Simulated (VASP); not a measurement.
## Shielding tensors and field gradients of AlHO2 (delta-AlOOH)

Aim: NMR shielding tensors and field gradients of AlHO2 (delta-AlOOH). The cell has space group Pmn2_1. The start is a cell from a database of measured crystal structures.

Main program and level: VASP 6.6.1; LDA; plane waves and PAW (Al, O, H), in the first sound run; inputs show where later runs differ.

Report form: the programs' logs are mostly left out.

## 1. The structure

The structure is orthorhombic, space group Pmn2_1 (No. 31). Conventional cell: a = 2.832 Å, b = 4.224 Å, c = 4.712 Å, α = 90.00°, β = 90.00°, γ = 90.00°. Nearest to Al lie 6 O at 1.86 to 2.03 Å. O has 1 H at 1.05 Å and 3 Al at 1.96 to 2.03 Å nearest. Nearest to O lie 1 H at 1.50 Å and 3 Al at 1.86 to 1.88 Å. Nearest to H lie 1 O at 1.05 Å. Farther neighbours and most contacts between anions are not listed.

Structure file:

```cif
data_structure
_symmetry_space_group_name_H-M 'Pmn2_1'
_symmetry_Int_Tables_number 31
_cell_length_a 2.8320
_cell_length_b 4.2242
_cell_length_c 4.7125
_cell_angle_alpha 90.000
_cell_angle_beta 90.000
_cell_angle_gamma 90.000
_cell_volume 56.38
loop_
_atom_site_label
_atom_site_type_symbol
_atom_site_symmetry_multiplicity
_atom_site_Wyckoff_symbol
_atom_site_fract_x
_atom_site_fract_y
_atom_site_fract_z
_atom_site_occupancy
Al1 Al 2 a 0.50000 0.27490 0.50000 1
O1 O 2 a 0.50000 0.99920 0.85300 1
O2 O 2 a 0.50000 0.49870 0.15600 1
H1 H 2 a 0.50000 0.19980 0.98340 1
```

## 2. Ground state

A ground-state run shows first whether the cell has a gap, which the response steps need; its size sets how fine their mesh has to be.

INCAR reads:

```
SYSTEM = AlHO2
PREC = Accurate
ENCUT = 520
EDIFF = 1E-07
NELM = 100
ISMEAR = 0
SIGMA = 0.01
LREAL = .FALSE.
ALGO = Normal
GGA = CA
NBANDS = 24
LORBIT = 11
LWAVE = .FALSE.
LCHARG = .FALSE.
KPAR = 4
```

POSCAR reads:

```
AlHO2
1.0
    2.8320300000      0.0000000000      0.0000000000
    0.0000000000      4.2241700000      0.0000000000
    0.0000000000      0.0000000000      4.7124700000
Al O H
2 4 2
Direct
    0.5000000000      0.2749000000      0.5000000000
    0.0000000000      0.7251000000      0.0000000000
    0.5000000000      0.9992000000      0.8530000000
    0.0000000000      0.0008000000      0.3530000000
    0.5000000000      0.4987000000      0.1560000000
    0.0000000000      0.5013000000      0.6560000000
    0.5000000000      0.1998000000      0.9834000000
    0.0000000000      0.8002000000      0.4834000000
```

KPOINTS reads:

```
Automatic mesh
0
Gamma
7 5 4
0 0 0
```

The projector-augmented-wave data sets are Al, O and H (PBE family, release 64).

The run is started by

```
> mpirun -np 4 vasp_std
```

Wall time 17 s (4 MPI ranks of AMD EPYC 7R43, shared host); peak memory 0.58 GiB; 64 s of CPU time.

The gap is read on the k-mesh alone, so it is an upper bound where the band edges lie off the mesh. The PAW data sets were made with PBE, though LDA sets exist; this is a small mismatch.

A gap read on the k-mesh alone can miss the band edges.

This step gave:

```
free energy (TOTEN)            : -57.4351 eV
Fermi energy                   : 4.818 eV
pressure                       : -4.248 GPa
gap on the k-mesh              : 5.984 eV
least direct gap on the k-mesh : 5.984 eV
```

The cell has a gap of 5.98 eV on this mesh and a pressure of -4.2 GPa, which holds the misfit of the given cell and coordinates with this functional, and any error of cutoff, mesh and data sets. Forces of up to 0.24 eV/Å remain in these settings, with PBE data sets under LDA.

## 3. Shielding tensors

This step: chemical shifts by linear response (GIPAW), LDA; plane waves and PAW (Al, O, H) (VASP 6.6.1).

LCHIMAG computes the induced currents by linear response. It needs tightly converged orbitals and a cutoff well above the default; LEFG adds the field gradients at no cost.

INCAR reads:

```
SYSTEM = AlHO2
PREC = Accurate
ENCUT = 560
EDIFF = 1E-09
NELM = 100
ISMEAR = 0
SIGMA = 0.01
LREAL = .FALSE.
ALGO = Normal
GGA = CA
NBANDS = 24
LWAVE = .FALSE.
LCHARG = .FALSE.
KPAR = 4
LCHIMAG = .TRUE.
LEFG = .TRUE.
DQ = 0.001
ICHIBARE = 1
LNMR_SYM_RED = .TRUE.
```

POSCAR is that of step 2.

KPOINTS reads:

```
Automatic mesh
0
Gamma
8 6 4
0 0 0
```

The run is started by

```
> mpirun -np 4 vasp_std
```

Run time: 13 min. Hardware: 4 MPI ranks; peak memory 2.1 GiB; 51 min of CPU time.

The atoms bear forces, and field gradients depend strongly on their positions.

This step gave:

```
free energy (TOTEN)            : -57.4392 eV
Fermi energy                   : 4.895 eV
pressure                       : -4.280 GPa
gap on the k-mesh              : 5.983 eV
least direct gap on the k-mesh : 5.983 eV
```

Valence and core; the G = 0 term is that of a spherical sample. NMR shielding, by row:

```csv
atom,isotropic shielding (ppm),span (ppm),skew,isotropic shielding without the G = 0 term (ppm)
Al1,538,11.58,-0.0036,526.8
Al2,538,11.58,-0.0036,526.8
O3,177.3,7.898,0.1617,166.1
O4,177.3,7.898,0.1617,166.1
O5,167.2,15.09,0.8493,156
O6,167.2,15.09,0.8493,156
H7,17.95,33.86,0.9037,6.729
H8,17.95,33.86,0.9037,6.729
```

Electric field gradients, by row:

```csv
atom,Vxx (V/Å²),Vyy (V/Å²),Vzz (V/Å²),asymmetry
Al1,-9.834,-0.389,10.22,0.924
Al2,-9.834,-0.389,10.22,0.924
O3,-35.04,-13.81,48.86,0.435
O4,-35.04,-13.81,48.86,0.435
O5,20.59,3.99,-24.58,0.675
O6,20.59,3.99,-24.58,0.675
H7,-9.65,-7.812,17.46,0.105
H8,-9.65,-7.812,17.46,0.105
```

## 4. What came out

```json
{
  "Al, isotropic shielding": "538 ppm",
  "O, isotropic shielding": "167.2, 177.3 ppm",
  "H, isotropic shielding": "17.9 ppm"
}
```

**Reading.** At LDA the isotropic shieldings are Al 538 ppm; O 167.2, 177.3 ppm; H 17.9 ppm. The widest tensor is that of H7, with a span (largest less smallest principal value) of 33.9 ppm. The largest field gradient is Vzz = 48.9 V/Å² at O3. Shifts were not obtained, since a shift is the shielding of a reference compound, computed alike, less these values; differences between sites of one element need no reference, and the more shielded site has the lower shift. The G = 0 term is the part set by the sample's shape, taken here for a sphere. No finer mesh was run. The cell has space group Pmn2_1. The given cell is kept, although it stands at -4.3 GPa at LDA and ENCUT = 560 eV, which holds the mismatch of the given cell with this functional and any basis-set error. The atoms weren't relaxed and carry forces of up to 0.24 eV/Å at LDA in the first shielding run, so the numbers belong to the given coordinates, and a relaxation would change them.

[Lines on the potential files, build, host, timing and source positions are cut from VASP's logs without a mark.]

[Logs are printed without paths, hosts, clocks, repeated set-up lines and the standing remarks that a program may print on its own settings, such as how far it seeks lower states.]

[Hosts, paths, dates, database ids (printed as entryN), source tags and the programs' standing remarks are cut or masked in the printed files.]
